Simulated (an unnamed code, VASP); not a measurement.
## HfO2 in two plane-wave programs

Aim: how closely do two programs agree when they are given the same cell, functional and k mesh? The cell is taken from a series of runs on this material, whose earlier steps may have relaxed, scaled, displaced or heated it; both programs get it as it stands.

Method: plane waves, with VASP 6.6.1 beside it; r2SCAN, in the unnamed code.

## Step 1: Starting point

The structure is cubic, space group Fm-3m (No. 225). Conventional cell: a = 5.059 Å, b = 5.059 Å, c = 5.059 Å, α = 90.00°, β = 90.00°, γ = 90.00°. Nearest to Hf lie 8 O at 2.19 Å. Nearest to O lie 4 Hf at 2.19 Å. Farther neighbours and most contacts between anions are not listed.

## Step 2: unnamed code: zone-centre phonons, r2SCAN

The unnamed code runs on its default PAW (the set named soft_2) files.

Second derivatives magnify differences that forces hide, and they need a tight electronic threshold.

File input.yaml:

```yaml
crystal:
  lattice:
    - [0.0, 2.5292571442, 2.5292571442]
    - [2.5292571442, 0.0, 2.5292571442]
    - [2.5292571442, 2.5292571442, 0.0]
  atoms:
    - { symbol: Hf, position: [0.0, 0.0, 0.0] }
    - { symbol: O, position: [0.25, 0.25, 0.25] }
    - { symbol: O, position: [0.75, 0.75, 0.75] }
kpoints:
  mp_grid: { grid: [8, 8, 8] }
hamiltonian:
  xc: r2scan
scf:
  occupations: { method: fixed }
output:
  eigenvalues: true
phonons:
  method: dfpt
  dielectric: true
  rigid_motions: translations
```

On the command line:

```sh
$ dft run input.yaml --threads 4 --pin off --max-ram 16384MiB --backend cpu --events-out ev --progress --plain --runs-dir out
```

Numbers of over 12 decimals in the logs are rounded to 6 here.

Log:

```text
Engine: dft, aarch64-unknown-linux-gnu
Pseudopotentials: kind: paw
Pseudopotential: Hf, paw, valence charge 26, recommended cutoff 500 eV (meta_gga), Hf.paw
Pseudopotential: O, paw, valence charge 6, recommended cutoff 500 eV (meta_gga), O.paw
Functional definition: r2SCAN
  parameter k0 = 0.174
  parameter k1 = 0.065
  parameter a1 = 4.9479
  exchange = r2scan_x(k0 = k0, k1 = k1, a1 = a1)
  correlation = r2scan_c
Crystal: 3 atoms, lattice volume = 32.360 Å³
Basis set: ecut = 500 eV, 869 PW (Γ), exchange–correlation on 162×162×162 points (216 copies of the dense FFT grid, shifted against one another)
Bands: 23, of which v1, the nominal top of the filled ones, is band 19 counted from 1 (18 counted from 0)
Symmetry: 48 space group operations
k-points: 95 of 512 (irreducible under 4 space group operations, time reversal used)
Non-local potential: Hf, projectors of the file, l = 0: 3, l = 1: 2, l = 2: 2, l = 3: 3
Non-local potential: O, projectors of the file, l = 0: 2, l = 1: 2, l = 2: 1
PAW form: soft (Blöchl's): semilocal exchange-correlation on the pseudo side does not see the compensation charge
PAW frozen core: Hf, regenerated for the run's functional (the file was generated under x = pbe(κ = 0.804, μ = 0.219515), c = pbe(β = 0.066725))
PAW frozen core: O, regenerated for the run's functional (the file was generated under x = pbe(κ = 0.804, μ = 0.219515), c = pbe(β = 0.066725))
PAW one-centre angular grid: Hf, 974 points (default); XC on 160 Gauss nodes
PAW one-centre angular grid: O, 302 points (default); XC on 160 Gauss nodes
Initial density: superposition of atomic densities (neutral atoms: chi_scale 0, normalization atom), corrected by the library's trained network
Initial wavefunctions: pseudopotential atomic-orbital guess
Functional: x = r2scan, c = r2scan; τ floored in thin density (d = 2e-4 eV/Å³)
SCF iter   1: F=—  HF=-16876.128740 eV  |F-HF|=—  |Δ(HF+E_count)|=         —  Δρ=1.18e-2  dr2=4.10e-2  dr2_τ=2.27e-1  ethr=1.77e-3  ⟨swp⟩=4.0  Hψ=7231  notcnv=0  defer=169
preconditioner: auto → none  [insulator: Δε(μ)=4.468 eV  Ē_g=19.342 eV  n_scr=14 (ndim 8)  ℏωp=39.2 eV  f_vac=0.060  ε∞_Penn≈5.1]
SCF iter   2: F=—  HF=-16876.190262 eV  |F-HF|=—  |Δ(HF+E_count)|=   6.15e-2  Δρ=6.11e-3  dr2=3.63e-3  dr2_τ=2.48e-3  ethr=1.08e-4  ⟨swp⟩=2.0  Hψ=4940  notcnv=0  defer=190
SCF iter   3: F=—  HF=-16876.190383 eV  |F-HF|=—  |Δ(HF+E_count)|=   1.21e-4  Δρ=2.49e-3  dr2=9.03e-4  dr2_τ=1.35e-4  ethr=9.54e-6  ⟨swp⟩=2.0  Hψ=3795  notcnv=0  defer=190
SCF iter   4: F=—  HF=-16876.190685 eV  |F-HF|=—  |Δ(HF+E_count)|=   3.01e-4  Δρ=1.33e-3  dr2=3.65e-4  dr2_τ=6.38e-5  ethr=2.38e-6  ⟨swp⟩=2.0  Hψ=4054  notcnv=0  defer=190
SCF iter   5: F=—  HF=-16876.190564 eV  |F-HF|=—  |Δ(HF+E_count)|=   1.20e-4  Δρ=2.67e-4  dr2=1.98e-5  dr2_τ=1.56e-6  ethr=9.59e-7  ⟨swp⟩=2.0  Hψ=3526  notcnv=0  defer=140
SCF iter   6: F=—  HF=-16876.190558 eV  |F-HF|=—  |Δ(HF+E_count)|=   6.26e-6  Δρ=7.65e-5  dr2=1.74e-6  dr2_τ=1.61e-7  ethr=5.20e-8  ⟨swp⟩=2.0  Hψ=3603  notcnv=0
SCF iter   7: F=—  HF=-16876.190560 eV  |F-HF|=—  |Δ(HF+E_count)|=   2.36e-6  Δρ=1.25e-5  dr2=3.26e-8  dr2_τ=3.22e-9  ethr=4.58e-9  ⟨swp⟩=2.0  Hψ=3070  notcnv=0
SCF iter   8: F=—  HF=-16876.190560 eV  |F-HF|=—  |Δ(HF+E_count)|=   4.09e-9  Δρ=1.55e-6  dr2=3.59e-10  dr2_τ=1.51e-10  ethr=8.59e-11  ⟨swp⟩=2.0  Hψ=3804  notcnv=0
SCF iter   9: F=-16876.190560 eV  HF=-16876.190560 eV  |F-HF|=1.82e-11  |Δ(HF+E_count)|=  1.53e-10  Δρ=3.96e-7  dr2=3.71e-11  dr2_τ=1.11e-11  ethr=1.00e-12  ⟨swp⟩=7.1  Hψ=12900  notcnv=0
SCF 1 converged in 9 iterations: F = -16876.190560 eV  dr2 = 3.71e-11
  greatest PAW one-centre occupation: 0.999 electrons in one spin orbital (limit 2), on the Hf atom at site 0 (counted from 0), in its partial waves of l = 3
DFPT response loops at Γ: preconditioner auto → none (the input reference at scf.mixing.eps_inf says where Resta's filter doesn't serve); β = 0.50; Broyden in place of MSR1
SCF converged after 9 iterations
Free energy (F): -16876.190560 eV
Harris-Foulkes:  -16876.190560 eV  (|F-HF|=1.82e-11)
Internal energy: -16876.190560 eV  (E = F + TS)
E sigma→0 (E₀):  -16876.190560 eV
Fermi energy:    15.833554 eV
--- Per-component energies (eV) ---
  E_band       = 30.771544
  E_kinetic    = 774.932704
  E_local      = -5718.286542  (includes V_loc(G=0)·N_el)
  E_nonlocal   = -1152.543242
  E_hartree    = 2626.783939
  E_xc         = -431.124354
  E_vxc        = -505.351365  (∫ρ·V_xc dr)
  E_paw        = -7271.103292  (= ΣΔE_a)
  E_vpaw       = 1350.916496  (= ΣTr[D̂ρ^β])
  E_aug_tail   = 0.002127  (compensation charges beyond the density's cutoff)
  E_vtau       = 27.533882  (kinetic-family band-sum trace: ∫τ·v_τ [+ j·A + Jᵃ·Aᵃ] dr)
  E_ewald      = -5705.109539
  E_core_change = 0.257640  (= ΣΔE_core)
  E_smearing   = -0.000000  (= −TS)
  E_closure    = 0.000000  (closes the sum)
  Σ components = -16876.190560   (vs F -16876.190560, Δ=0.00e0)
--- Band table (eV; the first three rows and the last of 95) ---
  k-point 0: bands = [... 15 lower, 10.3060, 15.1855, 15.1855, 15.1855, 20.2536, 20.2536, 22.3026, 26.9460]
  k-point 1: bands = [... 15 lower, 10.7451, 14.7328, 14.9067, 14.9067, 20.5320, 20.5320, 22.8998, 26.2251]
  k-point 2: bands = [... 15 lower, 11.7539, 13.8180, 14.3818, 14.3818, 20.9536, 20.9536, 23.4373, 25.7786]
  k-point 94: bands = [... 15 lower, 13.1637, 13.1637, 14.3697, 15.6109, 21.1336, 21.5395, 23.5200, 23.5200]
--- Phonons (Γ-DFPT): 2 representative perturbations + reference, on 95 of 512 k-points (Σ response iterations 12) ---
  k mesh reduced under 4 symmetry operations, with k and −k counted as one. Each operation leaves every solved perturbation unchanged. A smaller set is not considered because the functional reads the kinetic-energy density
  ASR residual: 2.775e-4 → 0.000e0 eV/Å²; symmetrization residual: 8.487e-7 eV/Å²
  ASR residual per site (eV/Å²): 2.77e-4 7.79e-5 7.79e-5
  Γ frequencies (cm⁻¹): 0.00 0.00 0.00 238.01 238.01 238.01 593.09 593.09 593.09
  ε∞ (high-frequency dielectric tensor):
        4.911730    -0.000000     0.000000
       -0.000000     4.911730     0.000000
        0.000000     0.000000     4.911730
  ε⁰ (static dielectric tensor: ions relaxed, cell fixed):
       34.864444    -0.000000    -0.000000
       -0.000000    34.864444    -0.000000
       -0.000000    -0.000000    34.864444
  ε⁰ − ε∞ (ionic part):
       29.952714    -0.000000    -0.000000
       -0.000000    29.952714    -0.000000
       -0.000000    -0.000000    29.952714
  softest optical mode at Γ: 238.01 cm⁻¹; the repairs (sum rule, projections) moved no ω² at Γ by more than (1.21 cm⁻¹)²
  Born effective charges Z* (e; rows j = field, columns β = displacement):
    site 0:
         5.50254   -0.00000    0.00000
         0.00000    5.50254    0.00000
         0.00000   -0.00000    5.50254
    site 1:
        -2.75127    0.00000   -0.00000
        -0.00000   -2.75127   -0.00000
         0.00000    0.00000   -2.75127
    site 2:
        -2.75127    0.00000   -0.00000
        -0.00000   -2.75127   -0.00000
         0.00000    0.00000   -2.75127
  Z* charge neutrality: 4.270e-5 e pre-enforcement
  k-mesh period / interband length: 28.6 Å / 1.27 Å = 22.51 at k = (0.0000, 0.0000, 0.0000), direct gap 5.068 eV — 14 or more, which is no proof of convergence
  optical modes at Γ without the LO–TO term, one row a degenerate level:
      ω (cm⁻¹)  modes    IR ((D/Å)²/amu)
        238.01      3            77.2327
        593.09      3             0.0000
  optical modes at Γ + LO–TO along q̂ = [1.0000, 0.0000, 0.0000]:
      ω (cm⁻¹)  modes    IR ((D/Å)²/amu)
        238.01      2            51.4885
        593.09      3             0.0000
        634.12      1            25.7442
  optical modes at Γ + LO–TO along q̂ = [0.0000, 1.0000, 0.0000]:
      ω (cm⁻¹)  modes    IR ((D/Å)²/amu)
        238.01      2            51.4885
        593.09      3             0.0000
        634.12      1            25.7442
  optical modes at Γ + LO–TO along q̂ = [0.0000, 0.0000, 1.0000]:
      ω (cm⁻¹)  modes    IR ((D/Å)²/amu)
        238.01      2            51.4885
        593.09      3             0.0000
        634.12      1            25.7442
```

Wall time 44 s (4 threads of Arm Neoverse V1, shared host); peak memory 1.4 GiB.

Reading the cycles: dr2 is the Hartree energy of the density residual (eV), the measure of convergence; HF is the Harris–Foulkes estimate of the energy, which meets the free energy F at convergence.

(Part 1 of 2 ends here.)

[Lines on the potential files, build, host, timing and source positions are cut from VASP's logs without a mark.]

[Logs are printed without paths, hosts, clocks, repeated set-up lines and the standing remarks that a program may print on its own settings, such as how far it seeks lower states.]

[Hosts, paths, dates, database ids (printed as entryN), source tags and the programs' standing remarks are cut or masked in the printed files.]

[VASP runs that did not converge can be left out without a line of their own.]
